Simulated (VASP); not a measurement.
## TiAu: input slips in a relaxation and what they do

Some relaxations of TiAu get a fault in the input on purpose. Which of them show, and how? The starting structure is a computed structure from the Materials Project. The first relaxation on each setting starts from this cell expanded by 3 % in volume.

Main program and level: VASP 6.6.1; Kohn-Sham DFT with plane waves and PAW; PBEsol.

## Step 1: The structure

Symmetry: Pmma, No. 51, orthorhombic system. Conventional cell: a = 4.615 Å, b = 2.955 Å, c = 4.948 Å, α = 90.00°, β = 90.00°, γ = 90.00°. Au has 8 Ti at 2.83 to 2.90 Å and 4 Au at 2.89 to 2.96 Å nearest. Ti has 8 Au at 2.83 to 2.90 Å and 4 Ti at 2.91 to 2.96 Å nearest. Farther neighbours are not listed.

As a file:

```
Au Ti
1.0
     4.61507    0.00000    0.00000
     0.00000    2.95519    0.00000
     0.00000    0.00000    4.94751
Au Ti
2 2
Direct
  0.75000 0.50000 0.67589
  0.25000 0.50000 0.32411
  0.75000 0.00000 0.17981
  0.25000 0.00000 0.82019
```

## Step 2: Reference relaxation

This run starts from the cell of an earlier relaxation, which isn't shown; the restart sets up the plane waves anew.

Input file INCAR:

```
SYSTEM = TiAu
PREC = Accurate
ENCUT = 450
EDIFF = 1E-06
NELM = 100
ISMEAR = 1
SIGMA = 0.15
LREAL = .FALSE.
ALGO = Normal
GGA = PS
NBANDS = 31
ISPIN = 2
MAGMOM = 0 0 1 -1
LASPH = .TRUE.
LMAXMIX = 4
LORBIT = 11
LWAVE = .FALSE.
LCHARG = .FALSE.
KPAR = 16
IBRION = 2
NSW = 50
ISIF = 3
EDIFFG = -0.006
```

Input file POSCAR:

```
TiAu
1.0
    4.6161044436      0.0000000000      0.0000000000
    0.0000000000      2.8647929125      0.0000000000
    0.0000000000      0.0000000000      4.9027733316
Au Ti
2 2
Direct
    0.7500000000      0.5000000000      0.6813599314
    0.2500000000      0.5000000000      0.3186400686
    0.7500000000      0.0000000000      0.1878227191
    0.2500000000      0.0000000000      0.8121772809
```

Input file KPOINTS:

```
Automatic mesh
0
Gamma
8 12 8
0 0 0
```

PAW data sets: Au and Ti_sv (PBE family, release 64).

Command:

```console
> mpirun -np 16 vasp_std
```

The program printed:

```text
[banner, memory and clock lines left out]
running   16 mpi-ranks, on    1 nodes
 distrk:  each k-point on    1 cores,   16 groups
 distr:  one band on    1 cores,    1 groups

 POSCAR found type information on POSCAR AuTi
 POSCAR found :  2 types and       4 ions
|                                                                             |
|           W    W    AA    RRRRR   N    N  II  N    N   GGGG   !!!           |
|           W    W   A  A   R    R  NN   N  II  NN   N  G    G  !!!           |
|           W    W  A    A  R    R  N N  N  II  N N  N  G       !!!           |
|           W WW W  AAAAAA  RRRRR   N  N N  II  N  N N  G  GGG   !            |
|           WW  WW  A    A  R   R   N   NN  II  N   NN  G    G                |
|           W    W  A    A  R    R  N    N  II  N    N   GGGG   !!!           |
|                                                                             |
|     For optimal performance we recommend to set                             |
|       NCORE = 2 up to number-of-cores-per-socket                            |
|     NCORE specifies how many cores store one orbital (NPAR=cpu/NCORE).      |
|     This setting can greatly improve the performance of VASP for DFT.       |
|     The default, NCORE=1 might be grossly inefficient on modern             |
|     multi-core architectures or massively parallel machines. Do your        |
|     Unfortunately you need to use the default for GW and RPA                |
|     calculations (for HF NCORE is supported but not extensively tested      |
|     yet).                                                                   |
|                                                                             |

|                                                                             |
|               ----> ADVICE to this user running VASP <----                  |
|                                                                             |
|     You enforced a specific xc type in the INCAR file but a different       |
|     [... a line on the potential file left out ...]
|     I HOPE YOU KNOW WHAT YOU ARE DOING!                                     |
|                                                                             |

 LDA part: xc-table for (Slater+PW92), standard interpolation
 POSCAR, INCAR and KPOINTS ok, starting setup
 FFT: planning ... GRIDC
 FFT: planning ... GRID_SOFT
 FFT: planning ... GRID
 WAVECAR not read
 entering main loop
       N       E                     dE             d eps       ncg     rms          rms(c)
DAV:   1     0.490936994582E+03    0.49094E+03   -0.21132E+04 21716   0.158E+03
DAV:   2     0.191527591469E+02   -0.47178E+03   -0.44974E+03 22960   0.462E+02
DAV:   3    -0.264501814205E+02   -0.45603E+02   -0.44108E+02 34460   0.129E+02
DAV:   4    -0.296897617744E+02   -0.32396E+01   -0.32050E+01 28691   0.300E+01
DAV:   5    -0.298483407308E+02   -0.15858E+00   -0.15856E+00 28870   0.541E+00    0.188E+01
DAV:   6    -0.263459628882E+02    0.35024E+01   -0.11148E+01 24906   0.266E+01    0.679E+00
DAV:   7    -0.262141357921E+02    0.13183E+00   -0.13621E+00 29437   0.832E+00    0.442E+00
DAV:   8    -0.262170448112E+02   -0.29090E-02   -0.78092E-02 27893   0.248E+00    0.234E+00
DAV:   9    -0.262140320350E+02    0.30128E-02   -0.46845E-02 27572   0.196E+00    0.665E-01
DAV:  10    -0.262153754203E+02   -0.13434E-02   -0.10447E-02 28705   0.715E-01    0.222E-01
DAV:  11    -0.262156394154E+02   -0.26400E-03   -0.95597E-04 28244   0.239E-01    0.146E-01
DAV:  12    -0.262164748243E+02   -0.83541E-03   -0.41673E-03 29796   0.348E-01    0.771E-02
DAV:  13    -0.262167085538E+02   -0.23373E-03   -0.14330E-03 30750   0.187E-01    0.428E-02
DAV:  14    -0.262167806728E+02   -0.72119E-04   -0.35381E-04 33927   0.908E-02    0.285E-02
DAV:  15    -0.262168153246E+02   -0.34652E-04   -0.31862E-04 32674   0.852E-02    0.978E-03
DAV:  16    -0.262168213594E+02   -0.60348E-05   -0.31674E-05 30932   0.336E-02    0.690E-03
DAV:  17    -0.262168226335E+02   -0.12741E-05   -0.95008E-06 21168   0.143E-02    0.353E-03
DAV:  18    -0.262168228147E+02   -0.18127E-06   -0.53391E-06 18746   0.116E-02
   1 F= -.26216823E+02 E0= -.26212695E+02  d E =-.262168E+02  mag=     0.0000
[...]
2 F= -.26216816E+02 E0= -.26212694E+02  d E =0.671663E-05  mag=    -0.0000
[...]
3 F= -.26216828E+02 E0= -.26212702E+02  d E =-.496295E-05  mag=     0.0000
 curvature:  -0.22 expect dE=-0.494E-05 dE for cont linesearch -0.346E-05
 ZBRENT: interpolating
 opt :   0.2485  next Energy=   -26.216830 (dE=-0.694E-05)
 bond charge predicted
       N       E                     dE             d eps       ncg     rms          rms(c)
DAV:   1    -0.262168439895E+02   -0.15992E-04   -0.40430E-04 21995   0.179E-01    0.291E-02
DAV:   2    -0.262168284102E+02    0.15579E-04   -0.63313E-05 24963   0.625E-02    0.103E-02
DAV:   3    -0.262168275040E+02    0.90621E-06   -0.59052E-06 27423   0.159E-02
   4 F= -.26216828E+02 E0= -.26212701E+02  d E =-.468926E-05  mag=     0.0000
 curvature:  -0.12 expect dE=-0.437E-06 dE for cont linesearch -0.308E-06
 trial: gam=-0.17214 g(F)=  0.207E-05 g(S)=  0.145E-05 ort = 0.830E-05 (trialstep = 0.850E+00)
 search vector abs. value=  0.148E-05
 reached required accuracy - stopping structural energy minimisation
```

The job ended after 2.3 min (16 MPI ranks of Intel Xeon Platinum 8259CL at 2.50GHz (Skylake/Cascade Lake), shared host; peak memory 8.4 GiB).

The logs omit lines about the potential files and the build; timing stands in the text.

Parts of OUTCAR (step 2):

```text
ion  position               nearest neighbor table
   1  0.750  0.500  0.681-   4 2.79   4 2.79   4 2.79   4 2.79   3 2.81   3 2.81   3 2.87   3 2.87
                             2 2.91   2 2.91
   2  0.250  0.500  0.319-   3 2.79   3 2.79   3 2.79   3 2.79   4 2.81   4 2.81   4 2.87   4 2.87
                             1 2.91   1 2.91
   3  0.750  0.000  0.188-   2 2.79   2 2.79   2 2.79   2 2.79   1 2.81   1 2.81   1 2.87   1 2.87

  LATTYP: Found a simple orthorhombic cell.
 ALAT       =     2.8647929125
 B/A-ratio  =     1.6113222088
 C/A-ratio  =     1.7113883905

 Subroutine GETGRP returns: Found  8 space group operations
 (whereof  4 operations were pure point group operations)

The static configuration has the point symmetry C_2h.
 The point group associated with its full space group is D_2h.

 Found    175 irreducible k-points:

   k-points           NKPTS =    175   k-points in BZ     NKDIM =    175   number of bands    NBANDS=     31

   dimension x,y,z NGX =    32 NGY =   20 NGZ =   36
   dimension x,y,z NGXF=    64 NGYF=   40 NGZF=   72

   ENCUT  =  450.0 eV  33.07 Ry    5.75 a.u.   7.98  4.96  8.48*2*pi/ulx,y,z

   NELECT =      46.0000    total number of electrons

 k-points in reciprocal lattice and weights: Automatic mesh
   0.00000000  0.00000000  0.00000000       0.001
   0.12500000  0.00000000  0.00000000       0.003
   0.25000000  0.00000000  0.00000000       0.003
   0.37500000  0.00000000  0.00000000       0.003
   0.50000000  0.00000000  0.00000000       0.001
   0.00000000  0.08333333  0.00000000       0.003
   0.12500000  0.08333333  0.00000000       0.005
   0.25000000  0.08333333  0.00000000       0.005
   0.37500000  0.08333333  0.00000000       0.005
[...]
0.37500000  0.50000000  0.50000000       0.003
   0.50000000  0.50000000  0.50000000       0.001

 average (electrostatic) potential at core
       1 -64.4187       2 -64.4187       3 -70.9867       4 -70.9867

 E-fermi :   9.9118

 spin component 1
 k-point     1 :       0.0000    0.0000    0.0000
  band No.  band energies     occupation
    ...
     20       6.8130      1.00000
     21       8.4961      1.00000
     22       9.3197      1.00000
     23       9.5806      1.00386
     24       9.7952      0.98402
     25      10.0064      0.06678
     26      11.6008     -0.00000
     27      12.0895     -0.00000
     28      12.1213     -0.00000
     29      12.3617     -0.00000
    ...

 k-point     2 :       0.1250    0.0000    0.0000
  band No.  band energies     occupation
    ...
     20       6.7262      1.00000
     21       8.7669      1.00000
     22       8.9019      1.00000
     23       9.5476      1.00159
     24       9.8731      0.71093
     25      10.0835     -0.03435
     26      11.5841     -0.00000
     27      12.0102     -0.00000
     28      12.1358     -0.00000
     29      12.3669     -0.00000
    ...

 k-point     3 :       0.2500    0.0000    0.0000
  band No.  band energies     occupation
    ...
     20       6.3139      1.00000
     21       8.5522      1.00000
     22       9.3086      1.00000
     23       9.5166      1.00062
     24       9.8185      0.92985
     25      10.2325     -0.00499
     26      11.3585     -0.00000
     27      11.8663     -0.00000
     28      12.1019     -0.00000
     29      12.1783     -0.00000
    ...

 k-point     4 :       0.3750    0.0000    0.0000
  band No.  band energies     occupation
    ...
     19       5.9113      1.00000
     20       6.0990      1.00000
     21       8.7630      1.00000
     22       9.3298      1.00000
     23       9.7586      1.02724
     24       9.9743      0.17918
     25      10.3365     -0.00023
     26      10.6587     -0.00000
     27      11.7519     -0.00000
     28      11.8542     -0.00000
    ...

 k-point     5 :       0.5000    0.0000    0.0000
  band No.  band energies     occupation
    ...
     18       5.3948      1.00000
     19       6.0238      1.00000
     20       6.0238      1.00000
     21       9.1632      1.00000
     22       9.1632      1.00000
     23       9.9635      0.22663
     24       9.9636      0.22662
     25      10.2930     -0.00096
     26      10.2930     -0.00096
     27      11.7325     -0.00000
    ...

 k-point     6 :       0.0000    0.0833    0.0000
  band No.  band energies     occupation
    ...
     19       5.9523      1.00000
     20       6.8943      1.00000
     21       8.5459      1.00000
     22       9.1960      1.00000
     23       9.6887      1.02820
     24       9.9519      0.28279
     25       9.9976      0.09308
     26      11.5966     -0.00000
     27      12.0618     -0.00000
     28      12.0830     -0.00000
    ...

  Total       -0.0068714     -0.0065346     -0.0054908      0.0000000      0.0000000      0.0000000
  in kB       -0.1698425     -0.1615178     -0.1357182      0.0000000      0.0000000      0.0000000
  external PRESSURE =      -0.1556928 kB  Pullay stress =       0.0000000 kB

  energy-cutoff  :      450.00
  volume of cell :       64.82
      direct lattice vectors                 reciprocal lattice vectors
     4.615710077  0.000000000  0.000000000     0.216651389  0.000000000  0.000000000
     0.000000000  2.864572031  0.000000000     0.000000000  0.349092286  0.000000000
     0.000000000  0.000000000  4.902407283     0.000000000  0.000000000  0.203981420

 POSITION                                       TOTAL-FORCE (eV/Angst)
 -----------------------------------------------------------------------------------
      3.46178      1.43229      3.34024        -0.000000      0.000000     -0.004572
      1.15393      1.43229      1.56217        -0.000000     -0.000000      0.004572
      3.46178      0.00000      0.92078        -0.000000      0.000000     -0.000711
      1.15393      0.00000      3.98162         0.000000      0.000000      0.000711
 -----------------------------------------------------------------------------------
    total drift:                                0.000000     -0.000000     -0.000000

  FREE ENERGIE OF THE ION-ELECTRON SYSTEM (eV)
  ---------------------------------------------------
  free  energy   TOTEN  =       -26.2168275040 eV

  energy  without entropy=      -26.2044475712  energy(sigma->0) =      -26.21270086

 reached required accuracy - stopping structural energy minimisation

 total charge
# of ion       s       p       d       tot
------------------------------------------
    1        0.718   0.547   8.567   9.832
    2        0.718   0.547   8.567   9.832
    3        2.195   6.124   1.887  10.207
    4        2.195   6.124   1.887  10.207
--------------------------------------------------
tot          5.826  13.342  20.909  40.077

 magnetization (x)
# of ion       s       p       d       tot
------------------------------------------
    1        0.000   0.000  -0.000   0.000
    2       -0.000  -0.000   0.000  -0.000
    3        0.000   0.000   0.000   0.000
    4       -0.000  -0.000  -0.000  -0.000
--------------------------------------------------
tot          0.000   0.000   0.000   0.000

[... 1 further part left out ...]
```

CONTCAR:

```
TiAu
   1.00000000000000
     4.6157100774801076    0.0000000000000000    0.0000000000000000
     0.0000000000000000    2.8645720310298834    0.0000000000000000
     0.0000000000000000    0.0000000000000000    4.9024072827562302
  Au              Ti
     2     2
Direct
     0.7500000000000000    0.5000000000000000    0.6813473446270281
     0.2500000000000000    0.5000000000000000    0.3186526553729720
     0.7500000000000000    0.0000000000000000    0.1878230036352113
     0.2500000000000000    0.0000000000000000    0.8121769963647886
```

The PAW data sets were made with PBE, which is usual practice but a small mismatch for other functionals. The run keeps the 8 symmetry operations of its start, so it cannot find a distortion of lower symmetry.

The reference relaxation ends at 16.205 Å³ an atom.

## Step 3: Relaxation with a smearing far too wide

A slip made on purpose: a smearing far too wide. Against step 2 the input has ISMEAR = 0 and SIGMA = 2 (also changed: NELM).

INCAR, as its differences from that of step 2:

```diff
@@ -4,5 +4,5 @@
 EDIFF = 1E-06
-NELM = 100
-ISMEAR = 1
-SIGMA = 0.15
+NELM = 60
+ISMEAR = 0
+SIGMA = 2
 LREAL = .FALSE.
```

Input file POSCAR:

```
TiAu
1.0
    4.6607681178      0.0000000000      0.0000000000
    0.0000000000      2.9844556535      0.0000000000
    0.0000000000      0.0000000000      4.9965014632
Au Ti
2 2
Direct
    0.7500000000      0.5000000000      0.6758895200
    0.2500000000      0.5000000000      0.3241104800
    0.7500000000      0.0000000000      0.1798094900
    0.2500000000      0.0000000000      0.8201905100
```

KPOINTS is that of step 2.

Command:

```console
> mpirun -np 16 vasp_std
```

The program printed:

```text
[banner, memory and clock lines left out]
running   16 mpi-ranks, on    1 nodes
[...]
[... a notice as in an earlier step ...]

 [... a notice as in an earlier step ...]

 LDA part: xc-table for (Slater+PW92), standard interpolation
 POSCAR, INCAR and KPOINTS ok, starting setup
[...]
entering main loop
       N       E                     dE             d eps       ncg     rms          rms(c)
DAV:   1     0.483863660044E+03    0.48386E+03   -0.21158E+04 21700   0.155E+03
DAV:   2     0.156332093489E+02   -0.46823E+03   -0.44752E+03 22981   0.457E+02
DAV:   3    -0.297740523639E+02   -0.45407E+02   -0.44097E+02 34757   0.127E+02
DAV:   4    -0.331240125603E+02   -0.33500E+01   -0.33154E+01 28966   0.301E+01
[...]
DAV:  12    -0.303046444742E+02   -0.19880E-04   -0.85676E-05 30619   0.580E-02    0.322E-02
DAV:  13    -0.303046515628E+02   -0.70885E-05   -0.29623E-05 29233   0.433E-02    0.126E-02
DAV:  14    -0.303046525472E+02   -0.98442E-06   -0.54558E-06 23487   0.148E-02
[...]
5 F= -.30343844E+02 E0= -.26651068E+02  d E =-.200476E-01  mag=     0.0000
   6 F= -.30345354E+02 E0= -.26665932E+02  d E =-.215571E-01  mag=    -0.0000
   7 F= -.30357579E+02 E0= -.26671806E+02  d E =-.122255E-01  mag=    -0.0000
   8 F= -.30374394E+02 E0= -.26668139E+02  d E =-.290405E-01  mag=    -0.0000
   9 F= -.30374610E+02 E0= -.26665653E+02  d E =-.292558E-01  mag=     0.0000
  10 F= -.30375407E+02 E0= -.26699958E+02  d E =-.797535E-03  mag=    -0.0000
  11 F= -.30377147E+02 E0= -.26686721E+02  d E =-.253728E-02  mag=    -0.0000
  12 F= -.30378724E+02 E0= -.26680155E+02  d E =-.157747E-02  mag=    -0.0000
  13 F= -.30378729E+02 E0= -.26679553E+02  d E =-.158170E-02  mag=     0.0000
  14 F= -.30378849E+02 E0= -.26670587E+02  d E =-.119952E-03  mag=     0.0000
  15 F= -.30378894E+02 E0= -.26673831E+02  d E =-.165847E-03  mag=    -0.0000
  16 F= -.30379101E+02 E0= -.26674809E+02  d E =-.206915E-03  mag=     0.0000
  17 F= -.30379126E+02 E0= -.26675199E+02  d E =-.231465E-03  mag=    -0.0000
[...]
hard stop encountered!  aborting job ...
[...]
|     The electronic self-consistency was not achieved in the given           |
[...]
soft stop encountered!  aborting job ...
  18 F= -.30379262E+02 E0= -.26678120E+02  d E =-.740228E+01  mag=    -0.0000
 deleting file STOPCAR
```

It took 6.8 min on 16 MPI ranks; peak memory 9.2 GiB.

Logs of long relaxations may skip ionic steps without a mark.

The run was stopped at its time limit, after 18 ionic steps.

[end of part 1 of 2]

[Lines on the potential files, build, host, timing and source positions are cut from VASP's logs without a mark.]

[Logs are printed without paths, hosts, clocks, repeated set-up lines and the standing remarks that a program may print on its own settings, such as how far it seeks lower states.]

[Hosts, paths, dates, database ids (printed as entryN), source tags and the programs' standing remarks are cut or masked in the printed files.]
